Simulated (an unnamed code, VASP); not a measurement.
# Cross-check of EuS between VASP and the unnamed code, part 2 of 2

Aim: how closely do two programs agree when they are given the same cell, functional and k mesh? The cell is taken from a series of VASP runs on this material, whose earlier steps may have relaxed, scaled or displaced it; both programs get it as it stands.

VASP 6.6.1 and the unnamed code.

So far: The structure; the unnamed code: band structure, LDA.

### Step 3. VASP: band structure, LDA

Level of this step: LDA, spin-polarised from a ferromagnetic start (one magnetic atom a cell); plane waves and PAW (Eu, S) (VASP).

The same cell, functional (in two slightly different forms), mesh and smearing now go to VASP, with its own data sets and cutoff.

Lines of VASP's logs that name or quote its potential files are left out.

Input file INCAR:

```
SYSTEM = EuS
PREC = Accurate
ENCUT = 400
EDIFF = 1E-06
NELM = 150
ISMEAR = 0
SIGMA = 0.03
LREAL = .FALSE.
ALGO = Normal
GGA = CA
NBANDS = 29
ISPIN = 2
MAGMOM = 7 0
LASPH = .TRUE.
LMAXMIX = 6
AMIX = 0.2
BMIX = 1E-04
AMIX_MAG = 0.8
BMIX_MAG = 1E-04
LORBIT = 11
LWAVE = .FALSE.
LCHARG = .FALSE.
KPAR = 4
```

Input file POSCAR:

```
EuS
1.0
    0.0000000000      2.8269759171      2.8269759171
    2.8269759171      0.0000000000      2.8269759171
    2.8269759171      2.8269759171      0.0000000000
Eu S
1 1
Direct
    0.0000000000      0.0000000000      0.0000000000
    0.5000000000      0.5000000000      0.5000000000
```

Input file KPOINTS:

```
Automatic mesh
0
Gamma
6 6 6
0 0 0
```

Input file KPOINTS_OPT:

```
Line mode
10
Line-mode
Reciprocal
  0.00000000   0.00000000   0.00000000 GAMMA
  0.50000000   0.00000000   0.50000000 X

  0.50000000   0.00000000   0.50000000 X
  0.50000000   0.25000000   0.75000000 W

  0.50000000   0.25000000   0.75000000 W
  0.37500000   0.37500000   0.75000000 K

  0.37500000   0.37500000   0.75000000 K
  0.00000000   0.00000000   0.00000000 GAMMA

  0.00000000   0.00000000   0.00000000 GAMMA
  0.50000000   0.50000000   0.50000000 L

  0.50000000   0.50000000   0.50000000 L
  0.62500000   0.25000000   0.62500000 U

  0.62500000   0.25000000   0.62500000 U
  0.50000000   0.25000000   0.75000000 W

  0.50000000   0.25000000   0.75000000 W
  0.50000000   0.50000000   0.50000000 L

  0.50000000   0.50000000   0.50000000 L
  0.37500000   0.37500000   0.75000000 K

  0.62500000   0.25000000   0.62500000 U
  0.50000000   0.00000000   0.50000000 X
```

PAW data sets: Eu and S (PBE family, release 64).

Launch:

```console
$ mpirun -np 4 vasp_std
```

Numbers of over 12 decimals in the logs are rounded to 6 here.

The program printed:

```text
[banner, memory and clock lines left out]
running    4 mpi-ranks, on    1 nodes
 distrk:  each k-point on    1 cores,    4 groups
 distr:  one band on    1 cores,    1 groups

 POSCAR found type information on POSCAR EuS
 POSCAR found :  2 types and       2 ions
|                                                                             |
|               ----> ADVICE to this user running VASP <----                  |
|                                                                             |
|     You enforced a specific xc type in the INCAR file but a different       |
|     [... a line on the potential file left out ...]
|     I HOPE YOU KNOW WHAT YOU ARE DOING!                                     |
|                                                                             |

 LDA part: xc-table for (Slater(with rela. corr.)+CA(PZ))
 , standard interpolation
 POSCAR, INCAR and KPOINTS ok, starting setup
 FFT: planning ... GRIDC
 FFT: planning ... GRID_SOFT
 FFT: planning ... GRID
 WAVECAR not read
 entering main loop
       N       E                     dE             d eps       ncg     rms          rms(c)
DAV:   1     0.125128318888E+03    0.12513E+03   -0.68994E+03  2725   0.264E+03
DAV:   2    -0.107741821694E+01   -0.12621E+03   -0.10960E+03  2549   0.313E+02
DAV:   3    -0.159131580369E+02   -0.14836E+02   -0.14368E+02  2422   0.728E+01
DAV:   4    -0.186470716733E+02   -0.27339E+01   -0.26976E+01  3469   0.191E+01
DAV:   5    -0.187090040424E+02   -0.61932E-01   -0.61891E-01  2714   0.446E+00    0.336E+01
DAV:   6    -0.207516192362E+02   -0.20426E+01   -0.10736E+00  2699   0.128E+01    0.225E+01
DAV:   7    -0.207436526649E+02    0.79666E-02   -0.81767E-01  2810   0.107E+01    0.157E+01
DAV:   8    -0.207339308611E+02    0.97218E-02   -0.18536E-01  2977   0.535E+00    0.125E+01
DAV:   9    -0.207548808055E+02   -0.20950E-01   -0.28972E-01  2963   0.571E+00    0.285E+00
DAV:  10    -0.207281182370E+02    0.26763E-01   -0.17696E-01  2534   0.483E+00    0.906E-01
DAV:  11    -0.207236648084E+02    0.44534E-02   -0.89228E-03  3249   0.992E-01    0.514E-01
DAV:  12    -0.207232210389E+02    0.44377E-03   -0.22171E-03  3328   0.418E-01    0.352E-01
DAV:  13    -0.207230824453E+02    0.13859E-03   -0.46136E-04  3460   0.218E-01    0.197E-01
DAV:  14    -0.207230615928E+02    0.20852E-04   -0.47904E-04  3040   0.243E-01    0.695E-02
DAV:  15    -0.207230579632E+02    0.36295E-05   -0.85727E-05  3412   0.903E-02    0.583E-02
DAV:  16    -0.207230586732E+02   -0.70997E-06   -0.34810E-06  2931   0.108E-02
   1 F= -.20723059E+02 E0= -.20722543E+02  d E =-.103167E-02  mag=     6.9152
 Start KPOINTS_OPT (optional k-point list driver)
k-point batch [1-16\100]
       N       E                     dE             ncg
DAV:   1     0.143262926589E+03   -0.78080E+04     2744
DAV:   2    -0.173228622396E+04   -0.18755E+04     2582
DAV:   3    -0.193503374298E+04   -0.20275E+03     2573
DAV:   4    -0.196042036367E+04   -0.25387E+02     3583
DAV:   5    -0.196120187252E+04   -0.78151E+00     2719
DAV:   6    -0.196124851383E+04   -0.46641E-01     3054
DAV:   7    -0.196125094157E+04   -0.24277E-02     2786
DAV:   8    -0.196125099454E+04   -0.52969E-04     2974
DAV:   9    -0.196125099705E+04   -0.25178E-05     2062
DAV:  10    -0.196125099732E+04   -0.26543E-06     1515
[...]
k-point batch [97-100\100]
       N       E                     dE             ncg
DAV:   1     0.825816271310E+04   -0.28273E+04      696
DAV:   2     0.782286236599E+04   -0.43530E+03      619
DAV:   3     0.777706424785E+04   -0.45798E+02      646
DAV:   4     0.777118421210E+04   -0.58800E+01      884
DAV:   5     0.777100278421E+04   -0.18143E+00      651
DAV:   6     0.777098750257E+04   -0.15282E-01      819
DAV:   7     0.777098713184E+04   -0.37073E-03      627
DAV:   8     0.777098711543E+04   -0.16408E-04      819
DAV:   9     0.777098711414E+04   -0.12866E-05      451
DAV:  10     0.777098711410E+04   -0.44301E-07      355
```

OUTCAR, selected parts (step 3):

```text
ion  position               nearest neighbor table
   1  0.000  0.000  0.000-   2 2.83   2 2.83   2 2.83   2 2.83   2 2.83   2 2.83
   2  0.500  0.500  0.500-   1 2.83   1 2.83   1 2.83   1 2.83   1 2.83   1 2.83

  LATTYP: Found a face centered cubic cell.
 ALAT       =     5.6539518342

 Subroutine GETGRP returns: Found 48 space group operations
 (whereof 48 operations were pure point group operations)

The static configuration has the point symmetry O_h .

 Found     16 irreducible k-points:

   k-points           NKPTS =     16   k-points in BZ     NKDIM =     16   number of bands    NBANDS=     29

   dimension x,y,z NGX =    28 NGY =   28 NGZ =   28
   dimension x,y,z NGXF=    56 NGYF=   56 NGZF=   56

   ENCUT  =  400.0 eV  29.40 Ry    5.42 a.u.   6.52  6.52  6.52*2*pi/ulx,y,z

   NELECT =      23.0000    total number of electrons

 k-points in reciprocal lattice and weights: Automatic mesh
   0.00000000  0.00000000  0.00000000       0.005
   0.16666667  0.00000000  0.00000000       0.037
   0.33333333  0.00000000  0.00000000       0.037
   0.50000000  0.00000000  0.00000000       0.019
   0.16666667  0.16666667  0.00000000       0.028
   0.33333333  0.16666667  0.00000000       0.111
   0.50000000  0.16666667  0.00000000       0.111
  -0.33333333  0.16666667  0.00000000       0.111
  -0.16666667  0.16666667  0.00000000       0.056
[...]
-0.33333333  0.33333333  0.16666667       0.111
  -0.33333333  0.50000000  0.16666667       0.056

 average (electrostatic) potential at core
       1 -37.6708       2 -86.8481

 E-fermi :   4.9598

 spin component 1
 k-point     1 :       0.0000    0.0000    0.0000
  band No.  band energies     occupation
    ...
      8       2.1351      1.00000
      9       4.4824      1.00000
     10       4.7044      1.00000
     11       4.7044      1.00000
     12       4.7044      1.00000
     13       5.1826      0.00000
     14       5.1826      0.00000
     15       5.1826      0.00000
     16       5.8393      0.00000
     17       5.8393      0.00000
    ...

 k-point     2 :       0.1667    0.0000    0.0000
  band No.  band energies     occupation
    ...
     11       4.6288      1.00000
     12       4.7063      1.00000
     13       4.8051      1.00000
     14       4.8483      1.00000
     15       4.8483      1.00000
     16       6.2609      0.00000
     17       6.4595      0.00000
     18       6.4595      0.00000
     19       8.0621      0.00000
     20       8.1352      0.00000
    ...

 k-point     3 :       0.3333    0.0000    0.0000
  band No.  band energies     occupation
    ...
     11       4.5462      1.00000
     12       4.6702      1.00000
     13       4.6702      1.00000
     14       4.6974      1.00000
     15       4.7096      1.00000
     16       7.0547      0.00000
     17       7.8571      0.00000
     18       7.8571      0.00000
     19       9.6959      0.00000
     20      10.5503      0.00000
    ...

 k-point     4 :       0.5000    0.0000    0.0000
  band No.  band energies     occupation
    ...
     11       4.5199      1.00000
     12       4.6326      1.00000
     13       4.6326      1.00000
     14       4.6911      1.00000
     15       4.7109      1.00000
     16       8.4330      0.00000
     17       8.6782      0.00000
     18       9.0190      0.00000
     19       9.0190      0.00000
     20      12.3245      0.00000
    ...

 k-point     5 :       0.1667    0.1667    0.0000
  band No.  band energies     occupation
    ...
      9       4.4017      1.00000
     10       4.6288      1.00000
     11       4.6288      1.00000
     12       4.6617      1.00000
     13       4.7469      1.00000
     14       4.9720      0.28377
     15       4.9720      0.28376
     16       5.2562      0.00000
     17       7.1701      0.00000
     18       7.2376      0.00000
    ...

 k-point     6 :       0.3333    0.1667    0.0000
  band No.  band energies     occupation
    ...
     11       4.5794      1.00000
     12       4.6456      1.00000
     13       4.6544      1.00000
     14       4.7299      1.00000
     15       4.8096      1.00000
     16       5.6503      0.00000
     17       8.2117      0.00000
     18       8.2252      0.00000
     19       8.8787      0.00000
     20       8.8875      0.00000
    ...

  Total       -0.0439683     -0.0439683     -0.0439683      0.0000000     -0.0000000     -0.0000000
  in kB       -1.5590265     -1.5590265     -1.5590265      0.0000000     -0.0000000     -0.0000000
  external PRESSURE =      -1.5590265 kB  Pullay stress =       0.0000000 kB

  energy-cutoff  :      400.00
  volume of cell :       45.19
      direct lattice vectors                 reciprocal lattice vectors
     0.000000000  2.826975917  2.826975917    -0.176867442  0.176867442  0.176867442
     2.826975917  0.000000000  2.826975917     0.176867442 -0.176867442  0.176867442
     2.826975917  2.826975917  0.000000000     0.176867442  0.176867442 -0.176867442

 POSITION                                       TOTAL-FORCE (eV/Angst)
 -----------------------------------------------------------------------------------
      0.00000      0.00000      0.00000         0.000000      0.000000     -0.000000
      2.82698      2.82698      2.82698         0.000000      0.000000      0.000000
 -----------------------------------------------------------------------------------
    total drift:                               -0.000000      0.000000      0.000000

  FREE ENERGIE OF THE ION-ELECTRON SYSTEM (eV)
  ---------------------------------------------------
  free  energy   TOTEN  =       -20.7230586732 eV

  energy  without entropy=      -20.7220270072  energy(sigma->0) =      -20.72254284

 total charge
# of ion       s       p       d       f       tot
--------------------------------------------------
    1        2.028   5.700   0.441   6.577  14.747
    2        1.311   2.436   0.000   0.000   3.747
--------------------------------------------------
tot          3.339   8.136   0.441   6.577  18.493

 magnetization (x)
# of ion       s       p       d       f       tot
--------------------------------------------------
    1       -0.009  -0.083   0.111   6.526   6.545
    2       -0.007  -0.055   0.000   0.000  -0.062
--------------------------------------------------
tot         -0.016  -0.138   0.111   6.526   6.483

[... 6 further parts left out ...]
```

The cell holds one magnetic atom, so no antiferromagnetic order fits into it. Without U or exact exchange, f electrons of an open shell come out too delocalised. The PAW data sets were made with PBE, a small mismatch for LDA.

### Step 4. Differences

Known differences besides the potentials themselves: the two LDA forms differ slightly; the cutoff is 420 eV in the unnamed code and 400 eV in VASP; the unnamed code makes its cores anew for this functional, VASP keeps those of its PBE data sets; VASP's log shows a relativistic correction to its local exchange, the unnamed code's none; site moments are counted in spheres of each program's own size. Total energies have different zeros and are not compared.

Compared:

```
                                        quantity  unnamed  VASP  difference
                                  pressure (GPa)    0.17  -0.16       +0.33
pressure without the unnamed code's Pulay correction (GPa)    0.11  -0.16       +0.27
                               total moment (μB)    6.92   6.92        0.00
                              moment on Eu1 (μB)    6.63   6.54       +0.09
                               moment on S2 (μB)   -0.04  -0.06       +0.02
```

The unnamed code's pressure holds a Pulay correction of 0.06 GPa; VASP's holds none.

### Step 5. What came out

```
difference in total moment (band structure, LDA) : 0.0015 μB
```

In words: The difference in total moment is 0.0015 μB (band structure, LDA). 1 further run of this series is not shown here. How closely two codes agree says nothing of how well the functional describes the real material.

[Lines on the potential files, build, host, timing and source positions are cut from VASP's logs without a mark.]

[Logs are printed without paths, hosts, clocks, repeated set-up lines and the standing remarks that a program may print on its own settings, such as how far it seeks lower states.]

[Hosts, paths, dates, database ids (printed as entryN), source tags and the programs' standing remarks are cut or masked in the printed files.]
